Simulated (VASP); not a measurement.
Mg3Mn:

```
Mn Mg
1.0
     3.09514    0.00000    0.00000
     0.00000    4.90047    0.00000
     0.00000    0.00000    5.30145
Mn Mg
1 3
Cartesian
  0.0000 0.0000 0.8891
  0.0000 2.4502 4.4653
  1.5476 2.4502 1.7169
  1.5476 0.0000 3.5316
```

The cell comes from a database or a generator and needn't be the stable form of this composition.

| Quantity | Value |
| --- | --- |
| Program | VASP 6.6.1 |
| Task | single point |
| Functional | PBE |
| Potentials or basis | VASP PAW PBE potentials, release 64 (Mn_pv, Mg) |
| Cutoff | 520 eV |
| k mesh | 9 × 6 × 5 |
| Occupations | fermi-dirac, width 0.05 eV |
| Spin | collinear spin, ferromagnetic start |
| Starting moments | [4.0, 0.0, 0.0, 0.0] μB |

On this cell: pressure -0.2 GPa; largest force 0.053 eV/Å; net moment 3.73 μB per cell; site moments Mn +3.71; Mg -0.00, -0.03 μB; band gap on the k mesh none (metal or under the smearing width).

The same run follows on a disturbed copy (atoms moved at random, drawn with an rms of 0.05 Å):

```
Mn Mg
1.0
     3.09514    0.00000    0.00000
     0.00000    4.90047    0.00000
     0.00000    0.00000    5.30145
Mn Mg
1 3
Direct
  0.01417 0.01112 0.16855
  0.00522 0.49810 0.83837
  0.49081 0.49437 0.32422
  0.49037 0.99285 0.66604
```

**Question.** What does the disturbed cell give?

**Answer.** The energy (extrapolated to zero smearing) moves by +5.1 meV/atom; pressure -0.1 GPa; largest force 0.294 eV/Å; net moment 3.73 μB per cell; site moments Mn +3.71; Mg -0.00, -0.03 μB; band gap on the k mesh none (metal or under the smearing width).

Forces on the atoms (eV/Å):
```
Mn  -0.155 -0.249 -0.005
Mg  -0.102 -0.014  0.117
Mg   0.132  0.152 -0.111
Mg   0.124  0.111 -0.002
```

Stress tensor (GPa, compression positive):
```
-0.28  0.07  0.18
 0.07 -0.02 -0.06
 0.18 -0.06 -0.11
```

Timing: of two timed runs behind this (PBE single point; inputs of 4 atoms), the shorter needed 1.9 min of wall time and the longer 3.9 min, on one MPI rank of AMD EPYC 9R45 (Zen 5). Launch command: `mpirun -np 1 vasp_std > vasp.out`. The hosts were shared, so the times are rough.
